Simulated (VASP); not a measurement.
# Y2H2C (P-3m1) in VASP: further runs, part 2 of 2

VASP 6.6.1. The steps go on from the part before.

### 4 Single point, PBEsol

This run uses another cell than the first one, of 13.58 Å³/atom, 1.023 times its volume.

Contents of INCAR:

```
  PREC = Accurate
  ENCUT = 520
  EDIFF = 1E-6
  ISMEAR = 1
  SIGMA = 0.3
  LREAL = F
  LASPH = T
  NELM = 80
  ALGO = Normal
  ISIF = 2
  LWAVE = F
  LCHARG = F
  GGA = PS
  NBANDS = 22
```

Contents of KPOINTS:

```
regular mesh
0
Gamma
  6 6 3
```

Contents of POSCAR:

```
Y2H2C
1.0
    3.6277730156      0.0000000000      0.0000000000
   -1.8138865078      3.1417435907      0.0000000000
    0.0000000000      0.0000000000      5.9556233660
Y H C
2 2 1
Direct
    0.3333333333      0.6666666667      0.2254407336
    0.6666666667      0.3333333333      0.7745592664
    0.3333333333      0.6666666667      0.6107737766
    0.6666666667      0.3333333333      0.3892262234
    0.0000000000      0.0000000000      0.0000000000
```

Potentials or basis: VASP PAW PBE potentials, release 64 (Y_sv, H, C).

On the command line:

```console
cat potpaw_PBE.64/Y_sv/POTCAR potpaw_PBE.64/H/POTCAR potpaw_PBE.64/C/POTCAR > POTCAR
mpirun -np 1 vasp_std > vasp.out
```

OUTCAR:

```text
PREC = Accurate
   ENCUT = 520
   EDIFF = 1E-6
   ISMEAR = 1
   LREAL = F
   LASPH = T
   NELM = 80
   ISIF = 2
   GGA = PS

 ion  position               nearest neighbor table
   1  0.333  0.667  0.225-   3 2.29   4 2.31   4 2.31   4 2.31   5 2.49   5 2.49   5 2.49   2 3.41
                             2 3.41   2 3.41   2 3.88   2 3.88   2 3.88
   2  0.667  0.333  0.775-   4 2.29   3 2.31   3 2.31   3 2.31   5 2.49   5 2.49   5 2.49   1 3.41
                             1 3.41   1 3.41   1 3.88   1 3.88   1 3.88
[... 624 lines left out ...]
  -------------------------------------------------------------------------------------
  Total       -0.0237915     -0.0237915     -0.2468295      0.0000000      0.0000000      0.0000000
  in kB       -0.5615567     -0.5615567     -5.8259877      0.0000000      0.0000000      0.0000000
  external PRESSURE =      -2.3163671 kB  Pullay stress =       0.0000000 kB

 VOLUME and BASIS-vectors are now :
 -----------------------------------------------------------------------------
  energy-cutoff  :      520.00
  volume of cell :       67.88
      direct lattice vectors                 reciprocal lattice vectors
     3.627773016  0.000000000  0.000000000     0.275651204  0.159147297  0.000000000
    -1.813886508  3.141743591  0.000000000     0.000000000  0.318294594  0.000000000
     0.000000000  0.000000000  5.955623366     0.000000000  0.000000000  0.167908536

 POSITION                                       TOTAL-FORCE (eV/Angst)
 -----------------------------------------------------------------------------------
     -0.00000      2.09450      1.34264        -0.000000      0.000000     -0.050580
      1.81389      1.04725      4.61298         0.000000      0.000000      0.050580
     -0.00000      2.09450      3.63754        -0.000000      0.000000      0.002761
      1.81389      1.04725      2.31808        -0.000000     -0.000000     -0.002761
      0.00000      0.00000      0.00000        -0.000000      0.000000      0.000000
 -----------------------------------------------------------------------------------
    total drift:                                0.000000     -0.000000      0.000000

  FREE ENERGIE OF THE ION-ELECTRON SYSTEM (eV)
  ---------------------------------------------------
  free  energy   TOTEN  =       -32.7790755159 eV

  energy  without entropy=      -32.8143589420  energy(sigma->0) =      -32.79083666
```

Run time: 21 s. Hardware: 1 thread of Intel Xeon Platinum 8375C at 2.90GHz (Ice Lake), shared host; peak memory 0.2 GiB.

Results:

* Free energy: -32.7791 eV
* Pressure: -0.2 GPa
* Largest force: 0.051 eV/Å
* Band gap on the k mesh: zero (band 14 reaches 3.90 eV, above the bottom of band 15 at 2.80 eV)

Forces on the atoms (eV/Å):
```
Y    0.000  0.000 -0.051
Y    0.000  0.000  0.051
H    0.000  0.000  0.003
H    0.000  0.000 -0.003
C    0.000  0.000  0.000
```

Stress tensor (GPa, compression positive):
```
-0.06  0.00  0.00
 0.00 -0.06  0.00
 0.00  0.00 -0.58
```

Levels at points of the mesh, in eV from the Fermi level:
| k point | band 11 | band 12 | band 13 | band 14 | band 15 | band 16 | band 17 | band 18 |
| --- | --- | --- | --- | --- | --- | --- | --- | --- |
| (0.00, 0.00, 0.00) | -3.89 | -0.37 | -0.37 | 1.13 | 2.84 | 3.21 | 3.21 | 3.88 |
| (0.50, 0.00, 0.00) | -3.11 | -1.17 | -0.40 | -0.34 | 0.02 | 4.74 | 4.95 | 5.32 |

Caveat: the PAW data sets were made with another functional, which shifts forces and pressure a little.

### 5 Relaxation of cell and atoms, PBEsol

This run uses another cell than the first one, of 13.88 Å³/atom, 1.046 times its volume.

Contents of INCAR:

```
PREC     = Accurate       # precision mode
ENCUT    = 600            # plane-wave cutoff, eV
EDIFF    = 1E-6           # SCF threshold, eV
ISMEAR   = 1              # smearing method
SIGMA    = 0.3            # smearing width, eV
LREAL    = False          # projectors in reciprocal space
LASPH    = True           # aspherical terms in the spheres
NELM     = 100            # most SCF steps
ALGO     = Normal         # electronic algorithm
ISIF     = 3              # what is computed and relaxed
LWAVE    = False          # write WAVECAR
LCHARG   = False          # write CHGCAR
GGA      = PS             # functional
IBRION   = 2              # ionic algorithm
NSW      = 80             # ionic steps
EDIFFG   = -0.01          # ionic threshold
```

Contents of KPOINTS:

```
Automatic mesh
0
Gamma
  6 6 3
```

Contents of POSCAR:

```
Y2H2C
1.0
    3.6556000000      0.0000000000      0.0000000000
   -1.8278000000      3.1658400000      0.0000000000
    0.0000000000      0.0000000000      5.9973000000
Y H C
2 2 1
Direct
    0.3333333333      0.6666666667      0.2265000000
    0.6666666667      0.3333333333      0.7735000000
    0.3333333333      0.6666666667      0.6070000000
    0.6666666667      0.3333333333      0.3930000000
    0.0000000000      0.0000000000      0.0000000000
```

On the command line:

```console
cat potpaw_PBE.64/Y_sv/POTCAR potpaw_PBE.64/H/POTCAR potpaw_PBE.64/C/POTCAR > POTCAR
mpirun -np 1 vasp_std > vasp.out
```

Wall time 1.7 min (1 thread of Intel Xeon Platinum 8375C at 2.90GHz (Ice Lake), shared host); peak memory 0.23 GiB.

It converged, with:

* Free energy: -32.7810 eV
* Relaxed volume: 13.56 Å³/atom
* Relaxed cell: a = 3.630 Å, b = 3.630 Å, c = 5.942 Å, α = 90.00°, β = 90.00°, γ = 120.00°
* Space group after relaxing (to 0.05 Å): P-3m1 (No. 164)
* Energy gained by relaxing: 3.8 meV/atom
* Ionic steps: 7
* Pressure after relaxing: 0.0 GPa
* Largest force after relaxing: 0.004 eV/Å
* Band gap on the k mesh: zero (band 14 reaches 3.91 eV, above the bottom of band 15 at 2.81 eV)

Forces on the atoms (eV/Å):
```
Y    0.000  0.000  0.004
Y    0.000  0.000 -0.004
H    0.000  0.000  0.000
H    0.000  0.000  0.000
C    0.000  0.000  0.000
```

Step by step:
```tsv
step	energy change (eV)	largest force (eV/Å)	pressure (GPa)	volume (Å³)
1	0.0000	0.3026	-2.72	69.41
2	-0.0130	0.1906	1.43	67.07
3	-0.0171	0.0835	0.00	67.82
4	-0.0177	0.0678	0.03	67.80
5	-0.0186	0.0285	0.08	67.72
6	-0.0186	0.0339	0.08	67.71
7	-0.0189	0.0045	0.00	67.80
```

Final structure:
```yaml
crystal:
  lattice:
    - [3.62994, 0.00000, 0.00000]
    - [-1.81497, 3.14362, 0.00000]
    - [0.00000, 0.00000, 5.94163]
  atoms:
    - { symbol: Y, position: [0.33333, 0.66667, 0.22511] }
    - { symbol: Y, position: [0.66667, 0.33333, 0.77489] }
    - { symbol: H, position: [0.33333, 0.66667, 0.61108] }
    - { symbol: H, position: [0.66667, 0.33333, 0.38892] }
    - { symbol: C, position: [0.00000, 0.00000, 0.00000] }
```

Levels at points of the mesh, in eV from the Fermi level:
| k point | band 12 | band 13 | band 14 | band 15 | band 16 | band 17 |
| --- | --- | --- | --- | --- | --- | --- |
| (0.00, 0.00, 0.00) | -0.39 | -0.39 | 1.14 | 2.87 | 3.22 | 3.22 |
| (0.50, 0.00, 0.00) | -1.15 | -0.39 | -0.35 | 0.03 | 4.74 | 4.99 |

Caveat: the PAW data sets were made with another functional, which shifts forces and pressure a little.

### 6 Relaxation of cell and atoms, LDA

This run uses another cell than the first one, of 13.88 Å³/atom, 1.046 times its volume.

Contents of INCAR:

```
SYSTEM = Y2H2C
PREC     = Accurate       ! precision mode
ENCUT    = 600            ! plane-wave cutoff, eV
EDIFF    = 1E-6           ! SCF threshold, eV
ISMEAR   = 1              ! smearing method
SIGMA    = 0.3            ! smearing width, eV
LREAL    = .False.        ! projectors in reciprocal space
LASPH    = .True.         ! aspherical terms in the spheres
NELM     = 100            ! most SCF steps
ALGO     = Normal         ! electronic algorithm
ISIF     = 3              ! what is computed and relaxed
LWAVE    = .False.        ! write WAVECAR
LCHARG   = .False.        ! write CHGCAR
IBRION   = 2              ! ionic algorithm
NSW      = 80             ! ionic steps
EDIFFG   = -0.01          ! ionic threshold
```

Contents of KPOINTS:

```
regular mesh
0
Gamma
  6 6 3
  0 0 0
```

POSCAR is that of step 5.

Potentials or basis: VASP PAW LDA potentials, release 64 (Y_sv, H, C).

On the command line:

```console
cat potpaw_LDA.64/Y_sv/POTCAR potpaw_LDA.64/H/POTCAR potpaw_LDA.64/C/POTCAR > POTCAR
mpirun -np 1 vasp_std > vasp.out
```

Wall time 2 min (1 thread of Intel Xeon Platinum 8375C at 2.90GHz (Ice Lake), shared host); peak memory 0.2 GiB.

Results (log left out):

```
Free energy                            : -33.9990 eV
Relaxed volume                         : 13.26 Å³/atom
Relaxed cell                           : a = 3.605 Å, b = 3.605 Å, c = 5.893 Å, α = 90.00°, β = 90.00°, γ = 120.00°
Space group after relaxing (to 0.05 Å) : P-3m1 (No. 164)
Energy gained by relaxing              : 10.9 meV/atom
Ionic steps                            : 9
Pressure after relaxing                : 0.0 GPa
Largest force after relaxing           : 0.008 eV/Å
Band gap on the k mesh                 : zero (band 14 reaches 4.02 eV, above the bottom of band 15 at 2.81 eV)
```

Forces on the atoms (eV/Å):
```
Y    0.000  0.000 -0.008
Y    0.000  0.000  0.008
H    0.000  0.000  0.001
H    0.000  0.000 -0.001
C    0.000  0.000  0.000
```

The path:
```tsv
step	energy change (eV)	largest force (eV/Å)	pressure (GPa)	volume (Å³)
1	0.0000	0.3808	-5.02	69.41
2	-0.0383	0.3897	2.66	65.13
3	-0.0519	0.1076	-0.13	66.53
4	-0.0532	0.0697	-0.04	66.39
5	-0.0536	0.0553	0.05	66.26
6	-0.0541	0.0389	0.09	66.25
7	-0.0546	0.0036	0.17	66.22
8	-0.0545	0.0203	-0.22	66.43
9	-0.0546	0.0084	0.00	66.31
```

Final structure:
```
Y H C
1.0
     3.60461    0.00000    0.00000
    -1.80231    3.12168    0.00000
     0.00000    0.00000    5.89314
Y H C
2 2 1
Direct
  0.33333 0.66667 0.22582
  0.66667 0.33333 0.77418
  0.33333 0.66667 0.61131
  0.66667 0.33333 0.38869
  0.00000 0.00000 0.00000
```

Levels at points of the mesh, in eV from the Fermi level:
```tsv
k point	band 12	band 13	band 14	band 15	band 16	band 17
(0.00, 0.00, 0.00)	-0.40	-0.40	1.21	2.88	3.23	3.23
(0.50, 0.00, 0.00)	-1.11	-0.36	-0.36	0.00	4.78	5.04
```

LDA usually gives volumes a few per cent too small. Zero-point motion and thermal expansion aren't in these numbers.

### 7 Relaxation of cell and atoms, BLYP+D3(BJ)

This run uses another cell than the first one, of 13.88 Å³/atom, 1.046 times its volume.

Contents of INCAR:

```
AGGAC    = 1.0          
AGGAX    = 1.0          
ALDAC    = 0.0          
ALDAX    = 1.0          
ALGO     = Normal         # electronic algorithm
EDIFF    = 1E-6           # SCF threshold, eV
EDIFFG   = -0.01          # ionic threshold
ENCUT    = 600            # plane-wave cutoff, eV
GGA      = B5             # functional
IBRION   = 2              # ionic algorithm
ISIF     = 3              # what is computed and relaxed
ISMEAR   = 1              # smearing method
IVDW     = 12             # dispersion correction
LASPH    = True           # aspherical terms in the spheres
LCHARG   = False          # write CHGCAR
LREAL    = False          # projectors in reciprocal space
LWAVE    = False          # write WAVECAR
NELM     = 100            # most SCF steps
NSW      = 80             # ionic steps
PREC     = Accurate       # precision mode
SIGMA    = 0.3            # smearing width, eV
VDW_A1   = 0.4298       
VDW_A2   = 4.2359       
VDW_S6   = 1.0          
VDW_S8   = 2.6996
```

Contents of KPOINTS:

```
k-points
0
Gamma
  6 6 3
```

POSCAR is that of step 6.

Potentials or basis: VASP PAW PBE potentials, release 64 (Y_sv, H, C).

On the command line:

```console
cat potpaw_PBE.64/Y_sv/POTCAR potpaw_PBE.64/H/POTCAR potpaw_PBE.64/C/POTCAR > POTCAR
mpirun -np 1 vasp_std > vasp.out
```

It took 3.8 min on 1 thread of Intel Xeon Platinum 8375C at 2.90GHz (Ice Lake), shared host; peak memory 0.24 GiB.

The run converged. Its results:

* Free energy: -31.9770 eV
* Relaxed volume: 13.55 Å³/atom
* Relaxed cell: a = 3.632 Å, b = 3.632 Å, c = 5.931 Å, α = 90.00°, β = 90.00°, γ = 120.00°
* Space group after relaxing (to 0.05 Å): P-3m1 (No. 164)
* Energy gained by relaxing: 2.8 meV/atom
* Ionic steps: 8
* Pressure after relaxing: -0.1 GPa
* Largest force after relaxing: 0.010 eV/Å
* Band gap on the k mesh: zero (band 14 reaches 4.32 eV, above the bottom of band 15 at 3.64 eV)
* Dispersion energy per atom: -0.520 eV

Forces in eV/Å, atoms in the order of the input:
```
Y    0.000  0.000 -0.010
Y    0.000  0.000  0.010
H    0.000  0.000  0.003
H    0.000  0.000 -0.003
C    0.000  0.000  0.000
```

Step by step:
```csv
step,energy change (eV),largest force (eV/Å),pressure (GPa),volume (Å³)
1,0.0000,0.0855,-2.45,69.41
2,-0.0104,0.1973,0.95,67.30
3,-0.0123,0.1146,-0.05,67.88
4,-0.0133,0.0505,0.01,67.76
5,-0.0135,0.0442,0.03,67.69
6,-0.0138,0.0328,0.05,67.68
7,-0.0140,0.0118,0.09,67.67
8,-0.0140,0.0095,-0.07,67.77
```

Final structure:
```
Y H C
1.0
     3.63248    0.00000    0.00000
    -1.81624    3.14582    0.00000
     0.00000    0.00000    5.93069
Y H C
2 2 1
Direct
  0.33333 0.66667 0.22720
  0.66667 0.33333 0.77280
  0.33333 0.66667 0.60991
  0.66667 0.33333 0.39009
  0.00000 0.00000 0.00000
```

Levels at points of the mesh, in eV from the Fermi level:
```tsv
k point	band 11	band 12	band 13	band 14	band 15	band 16	band 17	band 18
(0.00, 0.00, 0.00)	-3.94	-0.34	-0.34	0.92	2.85	3.22	3.22	3.81
(0.50, 0.00, 0.00)	-3.35	-1.09	-0.35	-0.32	0.23	4.71	4.93	5.48
```

Caveat: the PAW data sets were made with another functional, which shifts forces and pressure a little; pairwise dispersion overbinds metals, which lowers pressure and volume.

### 8 Summary

| task | level | potentials or basis | cell | cutoff (eV) | gap on the mesh (eV) | pressure (GPa) | relaxed volume (Å³/atom) | largest force (eV/Å) |
| --- | --- | --- | --- | --- | --- | --- | --- | --- |
| single point | LDA | VASP PAW LDA potentials, release 64 (Y_sv, H, C) | a = 3.601, b = 3.601, c = 5.909 Å, angles 90.0, 90.0, 120.0°, 5 atoms | 520 | none | -0.1 | - | 0.03 |
| single point | BLYP+D3(BJ) | VASP PAW PBE potentials, release 64 (Y_sv, H, C) | a = 3.626, b = 3.626, c = 5.947 Å, angles 90.0, 90.0, 120.0°, 5 atoms | 520 | none | -0.1 | - | 0.08 |
| single point | PBEsol | VASP PAW PBE potentials, release 64 (Y_sv, H, C) | a = 3.628, b = 3.628, c = 5.956 Å, angles 90.0, 90.0, 120.0°, 5 atoms | 520 | none | -0.2 | - | 0.05 |
| relaxation of cell and atoms | PBEsol | VASP PAW PBE potentials, release 64 (Y_sv, H, C) | relaxed from a = 3.656, b = 3.656, c = 5.997 Å, angles 90.0, 90.0, 120.0°, 5 atoms | 600 | none | 0.0 | 13.56 | - |
| relaxation of cell and atoms | LDA | VASP PAW LDA potentials, release 64 (Y_sv, H, C) | relaxed from a = 3.656, b = 3.656, c = 5.997 Å, angles 90.0, 90.0, 120.0°, 5 atoms | 600 | none | 0.0 | 13.26 | 0.01 |
| relaxation of cell and atoms | BLYP+D3(BJ) | VASP PAW PBE potentials, release 64 (Y_sv, H, C) | relaxed from a = 3.656, b = 3.656, c = 5.997 Å, angles 90.0, 90.0, 120.0°, 5 atoms | 600 | none | -0.1 | 13.55 | 0.01 |

Alike in all rows: no spin polarisation; k mesh 6 × 6 × 3; smearing methfessel-paxton 0.3 eV.

Caveats: the PAW data sets were made with another functional, which shifts forces and pressure a little (some runs); pairwise dispersion overbinds metals, which lowers pressure and volume (some runs).

Absolute energies hang on the potentials; compare differences alone.
